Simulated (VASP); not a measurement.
# TaRu (P4/mmm) in VASP: notebook

The runs below take TaRu through relaxation of shape and atoms at fixed volume, with r2SCAN.

All numbers are computed with VASP 6.6.1; they aren't measurements. Logs are shortened: lines on timing, memory, paths and dates and some standing lists are left out, and cuts for length are marked.

### 1 The cell of the first run

The structure is tetragonal, space group P4/mmm (No. 123). Conventional cell: a = 2.981 Å, b = 2.981 Å, c = 3.324 Å, α = 90.00°, β = 90.00°, γ = 90.00°. Within 3.5 Å of Ta (site symmetry 4/mmm) lie 8 Ru at 2.68 Å and 6 Ta at 2.98 to 3.32 Å. Within 3.5 Å of Ru (site symmetry 4/mmm) lie 8 Ta at 2.68 Å and 6 Ru at 2.98 to 3.32 Å.

### 2 Relaxation of shape and atoms at fixed volume, r2SCAN (14.77 Å³/atom)

POSCAR

```
TaRu
1.0
    2.9812679561      0.0000000000      0.0000000000
    0.0000000000      2.9812679561      0.0000000000
    0.0000000000      0.0000000000      3.3243261919
Ta Ru
1 1
Direct
    0.5000000000      0.5000000000      0.5000000000
    0.0000000000      0.0000000000      0.0000000000
```

INCAR.step1

```
PREC = Accurate
ENCUT = 600
ISMEAR = 0
SIGMA = 0.1
LREAL = F
LASPH = T
NELM = 80
GGA = PE
ALGO = Normal
EDIFF = 1E-4
LWAVE = T
LCHARG = F
```

INCAR.step2

```
PREC = Accurate
ENCUT = 600
EDIFF = 1E-6
ISMEAR = 0
SIGMA = 0.1
LREAL = F
LASPH = T
NELM = 80
ALGO = Normal
ISIF = 4
LWAVE = F
LCHARG = F
METAGGA = R2SCAN
LMIXTAU = T
IBRION = 2
NSW = 50
EDIFFG = -0.01
ISTART = 1
```

KPOINTS

```
regular mesh
0
Gamma
  14 14 12
```

Potentials or basis: VASP PAW PBE potentials, release 64 (Ta_pv, Ru_pv).

On the command line:

```sh
$ cat potpaw_PBE.64/Ta_pv/POTCAR potpaw_PBE.64/Ru_pv/POTCAR > POTCAR
$ cp INCAR.step1 INCAR
$ mpirun -np 1 vasp_std > vasp.out
$ cp INCAR.step2 INCAR
$ mpirun -np 1 vasp_std > vasp.out
```

OUTCAR:

```text
PREC = Accurate
   ENCUT = 600
   EDIFF = 1E-6
   ISMEAR = 0
   LREAL = F
   LASPH = T
   NELM = 80
   ISIF = 4
   METAGGA = R2SCAN
   IBRION = 2
   NSW = 50
   EDIFFG = -0.01
   ISTART = 1

 ion  position               nearest neighbor table
   1  0.500  0.500  0.500-   2 2.68   2 2.68   2 2.68   2 2.68   2 2.68   2 2.68   2 2.68   2 2.68

   2  0.000  0.000  0.000-   1 2.68   1 2.68   1 2.68   1 2.68   1 2.68   1 2.68   1 2.68   1 2.68

  LATTYP: Found a simple tetragonal cell.
 ALAT       =     2.9812679561
 C/A-ratio  =     1.1150712518

  Lattice vectors:

 A1 = (   2.9812679561,   0.0000000000,   0.0000000000)
 A2 = (   0.0000000000,   2.9812679561,   0.0000000000)
 A3 = (   0.0000000000,   0.0000000000,   3.3243261919)

Analysis of symmetry for initial positions (statically):
=====================================================================
 Subroutine PRICEL returns:
 Original cell was already a primitive cell.

 Routine SETGRP: Setting up the symmetry group for a
 simple tetragonal supercell.

 Subroutine GETGRP returns: Found 16 space group operations
 (whereof 16 operations were pure point group operations)
 out of a pool of 16 trial point group operations.

The static configuration has the point symmetry D_4h.

Analysis of symmetry for dynamics (positions and initial velocities):
=====================================================================
 Subroutine PRICEL returns:
 Original cell was already a primitive cell.

 Routine SETGRP: Setting up the symmetry group for a
 simple tetragonal supercell.

 Subroutine GETGRP returns: Found 16 space group operations
 (whereof 16 operations were pure point group operations)
 out of a pool of 16 trial point group operations.

The dynamic configuration has the point symmetry D_4h.

 Subroutine INISYM returns: Found 16 space group operations
 (whereof 16 operations are pure point group operations),
 and found     1 'primitive' translations

----------------------------------------------------------------------------------------

                                     Primitive cell

  volume of cell :      29.5465

  direct lattice vectors                    reciprocal lattice vectors
     2.981267956  0.000000000  0.000000000     0.335427749  0.000000000  0.000000000
     0.000000000  2.981267956  0.000000000     0.000000000  0.335427749  0.000000000
     0.000000000  0.000000000  3.324326192     0.000000000  0.000000000  0.300812839

  length of vectors
     2.981267956  2.981267956  3.324326192     0.335427749  0.335427749  0.300812839

  position of ions in fractional coordinates (direct lattice)
     0.500000000  0.500000000  0.500000000
     0.000000000  0.000000000  0.000000000

  ion indices of the primitive-cell ions
   primitive index   ion index
                 1           1
                 2           2

----------------------------------------------------------------------------------------

 KPOINTS: regular mesh

Automatic generation of k-mesh.
 Grid dimensions read from file:
 generate k-points for:   14   14   12

 Generating k-lattice:

  Cartesian coordinates                     Fractional coordinates (reciprocal lattice)
     0.023959125  0.000000000  0.000000000     0.071428571  0.000000000  0.000000000
     0.000000000  0.023959125  0.000000000     0.000000000  0.071428571  0.000000000
     0.000000000  0.000000000  0.025067737     0.000000000  0.000000000  0.083333333

  Length of vectors
     0.023959125  0.023959125  0.025067737

  Shift w.r.t. Gamma in fractional coordinates (k-lattice)
     0.000000000  0.000000000  0.000000000

 Subroutine IBZKPT returns following result:
 ===========================================

 Found    252 irreducible k-points:

 Following reciprocal coordinates:
            Coordinates               Weight
  0.000000  0.000000  0.000000      1.000000
  0.071429  0.000000  0.000000      4.000000
  0.142857  0.000000  0.000000      4.000000
  0.214286  0.000000  0.000000      4.000000
  0.285714  0.000000  0.000000      4.000000
  0.357143  0.000000  0.000000      4.000000
[... 16 lines left out ...]
  0.285714  0.214286  0.000000      8.000000
  0.357143  0.214286  0.000000      8.000000
 [... further k-points ...]
   k-points           NKPTS =    252   k-points in BZ     NKDIM =    252   number of bands    NBANDS=     16
   number of dos      NEDOS =    301   number of ions     NIONS =      2
   total plane-waves  NPLWV =  16128
   dimension x,y,z NGX =    24 NGY =   24 NGZ =   28
   dimension x,y,z NGXF=    48 NGYF=   48 NGZF=   56
   ions per type =               1   1
   NGX,Y,Z   is equivalent  to a cutoff of  13.38, 13.38, 14.00 a.u.
   NGXF,Y,Z  is equivalent  to a cutoff of  26.77, 26.77, 28.00 a.u.
 SYSTEM =  unknown system
   PREC   = accura    normal or accurate (medium, high low for compatibility)
   ISTART =      1    job   : 0-new  1-cont  2-samecut
   ICHARG =      0    charge: 1-file 2-atom 10-const
[... 31 lines left out ...]
   METAGGA = R2SCAN    functional components
   LHFCALC =     F    Hartree Fock is set to
   AEXX    =    0.0000 exact exchange contribution
   IVDW    =     0    specifies the selected vdW correction
   LEPSILON=     F    determine dielectric tensor
   LRPA    =     F    only Hartree local field effects (RPA)
 conjugate gradient relaxation of ions
 non-spin polarized calculation
 Gauss-broadening in eV      SIGMA  =   0.10
  energy-cutoff  :      600.00
  volume of cell :       29.55
 maximum number of plane-waves:      1009
 NGX is ok and might be reduce to    24
   NGX = 11   NGY = 11   NGZ = 13

 number of electron      24.9999995 magnetization

 Free energy of the ion-electron system (eV)
  ---------------------------------------------------
  ext. energy  EPLUGINS =         0.00000000
  ---------------------------------------------------
  free energy    TOTEN  =       -74.58700023 eV

  energy without entropy =      -74.58050591  energy(sigma->0) =      -74.58375307

 E-fermi :  10.1705     XC(G=0): -14.9204

 val. band max:       10.1539881817   @ k =   0.2143   0.0000   0.2500
 cond. band min:      10.1724032487   @ k =   0.0714   0.0714   0.1667
 fundamental gap:      0.0184150671
 Fermi energy:        10.1704590542

 k-point     1 :       0.0000    0.0000    0.0000
  band No.  band energies     occupation
      1     -34.3212      2.00000
      2     -34.2461      2.00000
      3     -34.2461      2.00000
      4     -25.8464      2.00000
      5     -25.6724      2.00000
      6     -25.6724      2.00000
[... 8 lines left out ...]
     15      15.1028      0.00000
     16      15.1797      0.00000

 k-point     2 :       0.0714    0.0000    0.0000
  band No.  band energies     occupation
      1     -34.3189      2.00000
      2     -34.2570      2.00000
      3     -34.2445      2.00000
      4     -25.8466      2.00000
      5     -25.7055      2.00000
      6     -25.6715      2.00000
[... 8 lines left out ...]
     15      14.3579      0.00000
     16      14.7038      0.00000

 k-point     3 :       0.1429    0.0000    0.0000
  band No.  band energies     occupation
      1     -34.3124      2.00000
      2     -34.2874      2.00000
      3     -34.2398      2.00000
      4     -25.8473      2.00000
      5     -25.7971      2.00000
      6     -25.6688      2.00000
[... 8 lines left out ...]
     15      13.0806      0.00000
     16      13.8249      0.00000

 k-point     4 :       0.2143    0.0000    0.0000
  band No.  band energies     occupation
      1     -34.3310      2.00000
      2     -34.3030      2.00000
      3     -34.2332      2.00000
      4     -25.9274      2.00000
      5     -25.8483      2.00000
      6     -25.6650      2.00000
[... 8 lines left out ...]
     15      12.1105      0.00000
     16      12.8611      0.00000
[... 324 lines left out ...]
 k-point    22 :       0.2143    0.2143    0.0000
  band No.  band energies     occupation
      1     -34.3333      2.00000
      2     -34.3154      2.00000
      3     -34.2879      2.00000
      4     -25.9296      2.00000
      5     -25.8691      2.00000
      6     -25.8388      2.00000
[... 8 lines left out ...]
     15      11.3405      0.00000
     16      11.9500      0.00000

 k-point    23 :       0.2857    0.2143    0.0000
  band No.  band energies     occupation
      1     -34.3774      2.00000
      2     -34.3192      2.00000
      3     -34.2792      2.00000
      4     -26.0355      2.00000
      5     -25.8775      2.00000
      6     -25.8334      2.00000
[... 8 lines left out ...]
     15      11.4658      0.00000
     16      12.1412      0.00000

 k-point    24 :       0.3571    0.2143    0.0000
  band No.  band energies     occupation
      1     -34.4226      2.00000
      2     -34.3168      2.00000
      3     -34.2714      2.00000
      4     -26.1468      2.00000
      5     -25.8672      2.00000
      6     -25.8285      2.00000
[... 8 lines left out ...]
     15      11.7744      0.00000
     16      12.5525      0.00000

 [... further k-points ...]

------------------------ aborting loop because EDIFF is reached ----------------------------------------

  FORCE on cell =-STRESS in cart. coord.  units (eV):
  Direction    XX          YY          ZZ          XY          YZ          ZX
  --------------------------------------------------------------------------------------
  -------------------------------------------------------------------------------------
  Total        3.7877149      3.7877149      3.7769605      0.0000000     -0.0000000      0.0000000
  in kB      205.3913784    205.3913784    204.8082164      0.0000000     -0.0000000      0.0000000
  external PRESSURE =     205.1969910 kB  Pullay stress =       0.0000000 kB

 VOLUME and BASIS-vectors are now :
 -----------------------------------------------------------------------------
  energy-cutoff  :      600.00
  volume of cell :       29.55
      direct lattice vectors                 reciprocal lattice vectors
     2.981267956  0.000000000  0.000000000     0.335427749  0.000000000  0.000000000
     0.000000000  2.981267956  0.000000000     0.000000000  0.335427749  0.000000000
     0.000000000  0.000000000  3.324326192     0.000000000  0.000000000  0.300812839

 POSITION                                       TOTAL-FORCE (eV/Angst)
 -----------------------------------------------------------------------------------
      1.49063      1.49063      1.66216         0.000000      0.000000      0.000000
      0.00000      0.00000      0.00000         0.000000      0.000000      0.000000
 -----------------------------------------------------------------------------------
    total drift:                                0.000000      0.000000     -0.000000

  FREE ENERGIE OF THE ION-ELECTRON SYSTEM (eV)
  ---------------------------------------------------
  free  energy   TOTEN  =       -74.5870002315 eV

  energy  without entropy=      -74.5805059088  energy(sigma->0) =      -74.58375307

 reached required accuracy - stopping structural energy minimisation
```

It took 9.6 min on 1 thread of Oxide Virtual Turin-like, shared host; peak memory 0.25 GiB.

Results:

| Property | Result |
| --- | --- |
| Free energy | -74.5870 eV |
| Pressure after relaxing | 20.5 GPa |
| Band gap on the k mesh | zero (an odd number of electrons rules out a gap without spin polarisation) |

Final structure:
```yaml
crystal:
  lattice:
    - [2.98127, 0.00000, 0.00000]
    - [0.00000, 2.98127, 0.00000]
    - [0.00000, 0.00000, 3.32433]
  atoms:
    - { symbol: Ta, position: [0.50000, 0.50000, 0.50000] }
    - { symbol: Ru, position: [0.00000, 0.00000, 0.00000] }
```

Caveat: the PAW data sets were made with another functional, which shifts forces and pressure a little; spin-orbit coupling is left out, which moves the levels of the heavy elements.

### 3 Relaxation of shape and atoms at fixed volume, r2SCAN (15.24 Å³/atom)

This run uses another cell than the first one, of 15.24 Å³/atom.

POSCAR

```
TaRu
1.0
    3.0126520304      0.0000000000      0.0000000000
    0.0000000000      3.0126520304      0.0000000000
    0.0000000000      0.0000000000      3.3593216709
Ta Ru
1 1
Direct
    0.5000000000      0.5000000000      0.5000000000
    0.0000000000      0.0000000000      0.0000000000
```

INCAR.step1

```
SYSTEM = TaRu
PREC = Accurate
ENCUT = 600
ISMEAR = 0
SIGMA = 0.1
LREAL = .False.
LASPH = .True.
NELM = 80
GGA = PE
ALGO = Normal
EDIFF = 1E-4
LWAVE = .True.
LCHARG = .False.
```

INCAR.step2

```
SYSTEM = TaRu
PREC = Accurate
ENCUT = 600
EDIFF = 1E-6
ISMEAR = 0
SIGMA = 0.1
LREAL = .False.
LASPH = .True.
NELM = 80
ALGO = Normal
ISIF = 4
LWAVE = .False.
LCHARG = .False.
METAGGA = R2SCAN
LMIXTAU = .True.
IBRION = 2
NSW = 50
EDIFFG = -0.01
ISTART = 1
```

KPOINTS

```
regular mesh
0
Gamma
  14 14 12
  0 0 0
```

Potentials or basis: VASP PAW PBE potentials, release 64 (Ta_pv, Ru_pv).

On the command line:

```sh
$ cat potpaw_PBE.64/Ta_pv/POTCAR potpaw_PBE.64/Ru_pv/POTCAR > POTCAR
$ cp INCAR.step1 INCAR
$ mpirun -np 1 vasp_std > vasp.out
$ cp INCAR.step2 INCAR
$ mpirun -np 1 vasp_std > vasp.out
```

It took 13 min on 1 thread of Oxide Virtual Turin-like, shared host; peak memory 0.26 GiB.

The run converged. Its results:

```
Free energy             : -74.6764 eV
Pressure after relaxing : 10.0 GPa
Band gap on the k mesh  : zero (an odd number of electrons rules out a gap without spin polarisation)
```

Final structure:
```
Ta Ru
1.0
     3.01265    0.00000    0.00000
     0.00000    3.01265    0.00000
     0.00000    0.00000    3.35932
Ta Ru
1 1
Direct
  0.50000 0.50000 0.50000
  0.00000 0.00000 0.00000
```

Levels at points of the mesh, in eV from the Fermi level:
| k point | band 9 | band 10 | band 11 | band 12 | band 13 | band 14 | band 15 | band 16 |
| --- | --- | --- | --- | --- | --- | --- | --- | --- |
| (0.00, 0.00, 0.00) | -6.16 | -2.61 | -2.61 | -1.66 | 0.52 | 2.06 | 4.74 | 4.81 |
| (0.50, 0.00, 0.00) | -3.91 | -2.92 | -2.26 | -2.22 | -1.37 | -0.78 | 0.58 | 1.98 |
| (0.50, 0.50, 0.00) | -5.05 | -5.05 | 0.45 | 1.39 | 1.42 | 1.42 | 3.32 | 5.04 |
| (0.00, 0.00, 0.50) | -4.23 | -2.79 | -2.03 | -2.03 | -0.98 | 0.08 | 0.90 | 0.90 |
| (0.50, 0.00, 0.50) | -3.83 | -3.76 | -0.89 | 0.48 | 0.59 | 0.76 | 1.19 | 4.70 |
| (0.50, 0.50, 0.50) | -3.80 | -3.51 | -2.80 | -2.80 | -0.31 | 0.49 | 4.19 | 5.64 |

Caveat: the PAW data sets were made with another functional, which shifts forces and pressure a little; spin-orbit coupling is left out, which moves the levels of the heavy elements.

### 4 Relaxation of shape and atoms at fixed volume, r2SCAN (16.19 Å³/atom)

This run uses another cell than the first one, of 16.19 Å³/atom.

POSCAR

```
TaRu
1.0
    3.0735300895      0.0000000000      0.0000000000
    0.0000000000      3.0735300895      0.0000000000
    0.0000000000      0.0000000000      3.4272050445
Ta Ru
1 1
Direct
    0.5000000000      0.5000000000      0.5000000000
    0.0000000000      0.0000000000      0.0000000000
```

INCAR.step1

```
SYSTEM = TaRu
ALGO     = Normal         ! electronic algorithm
EDIFF    = 1E-4           ! SCF threshold, eV
ENCUT    = 600            ! plane-wave cutoff, eV
GGA      = PE             ! functional
ISMEAR   = 0              ! smearing method
LASPH    = .TRUE.         ! aspherical terms in the spheres
LCHARG   = .FALSE.        ! write CHGCAR
LREAL    = .FALSE.        ! projectors in reciprocal space
LWAVE    = .TRUE.         ! write WAVECAR
NELM     = 80             ! most SCF steps
PREC     = Accurate       ! precision mode
SIGMA    = 0.1            ! smearing width, eV
```

INCAR.step2

```
SYSTEM = TaRu
ALGO     = Normal         ! electronic algorithm
EDIFF    = 1E-7           ! SCF threshold, eV
EDIFFG   = -0.01          ! ionic threshold
ENCUT    = 600            ! plane-wave cutoff, eV
IBRION   = 2              ! ionic algorithm
ISIF     = 4              ! what is computed and relaxed
ISMEAR   = 0              ! smearing method
ISTART   = 1            
LASPH    = .TRUE.         ! aspherical terms in the spheres
LCHARG   = .FALSE.        ! write CHGCAR
LMIXTAU  = .TRUE.       
LREAL    = .FALSE.        ! projectors in reciprocal space
LWAVE    = .FALSE.        ! write WAVECAR
METAGGA  = R2SCAN         ! meta-GGA
NELM     = 80             ! most SCF steps
NSW      = 50             ! ionic steps
PREC     = Accurate       ! precision mode
SIGMA    = 0.1            ! smearing width, eV
```

KPOINTS

```
k-points
0
G
  14 14 12
  0 0 0
```

On the command line:

```sh
$ cat potpaw_PBE.64/Ta_pv/POTCAR potpaw_PBE.64/Ru_pv/POTCAR > POTCAR
$ cp INCAR.step1 INCAR
$ mpirun -np 1 vasp_std > vasp.out
$ cp INCAR.step2 INCAR
$ mpirun -np 1 vasp_std > vasp.out
```

Run time: 15 min. Hardware: 1 thread of Oxide Virtual Turin-like, shared host; peak memory 0.28 GiB.

The run converged. Its results:

| Quantity | Value |
| --- | --- |
| Free energy | -74.6924 eV |
| Energy gained by relaxing | 0.0 meV/atom |
| Ionic steps | 2 |
| Pressure after relaxing | -6.5 GPa |
| Band gap on the k mesh | zero (an odd number of electrons rules out a gap without spin polarisation) |

Final structure:
```
Ta Ru
1.0
     3.07229    0.00000    0.00000
     0.00000    3.07229    0.00000
     0.00000    0.00000    3.42996
Ta Ru
1 1
Direct
  0.50000 0.50000 0.50000
  0.00000 0.00000 0.00000
```

Levels at points of the mesh, in eV from the Fermi level:
```csv
k point,band 9,band 10,band 11,band 12,band 13,band 14,band 15,band 16
"(0.00, 0.00, 0.00)",-5.66,-2.41,-2.41,-1.54,0.51,1.94,4.39,4.44
"(0.50, 0.00, 0.00)",-3.55,-2.73,-2.11,-1.95,-1.27,-0.70,0.60,1.77
"(0.50, 0.50, 0.00)",-4.67,-4.67,0.40,1.21,1.21,1.27,3.10,4.63
"(0.00, 0.00, 0.50)",-3.85,-2.51,-1.89,-1.89,-0.92,0.00,0.88,0.88
"(0.50, 0.00, 0.50)",-3.53,-3.45,-0.83,0.34,0.42,0.68,1.12,4.33
"(0.50, 0.50, 0.50)",-3.60,-3.26,-2.62,-2.62,-0.30,0.44,3.90,5.24
```

Caveat: the PAW data sets were made with another functional, which shifts forces and pressure a little; spin-orbit coupling is left out, which moves the levels of the heavy elements.

### 5 Summary

```csv
cell,gap on the mesh (eV),pressure (GPa)
"relaxed from a = 2.981, b = 2.981, c = 3.324 Å, 2 atoms",none,20.5
"relaxed from a = 3.013, b = 3.013, c = 3.359 Å, 2 atoms",none,10.0
"relaxed from a = 3.074, b = 3.074, c = 3.427 Å, 2 atoms",none,-6.5
```

Alike in all rows: task relaxation of shape and atoms at fixed volume; level r2SCAN; potentials or basis VASP PAW PBE potentials, release 64 (Ta_pv, Ru_pv); no spin polarisation; k mesh 14 × 14 × 12; cutoff (eV) 600; smearing gaussian 0.1 eV.

Caveats: the PAW data sets were made with another functional, which shifts forces and pressure a little; spin-orbit coupling is left out, which moves the levels of the heavy elements.

Total energies depend on the potentials used, so only differences within one code and one set of settings carry meaning.
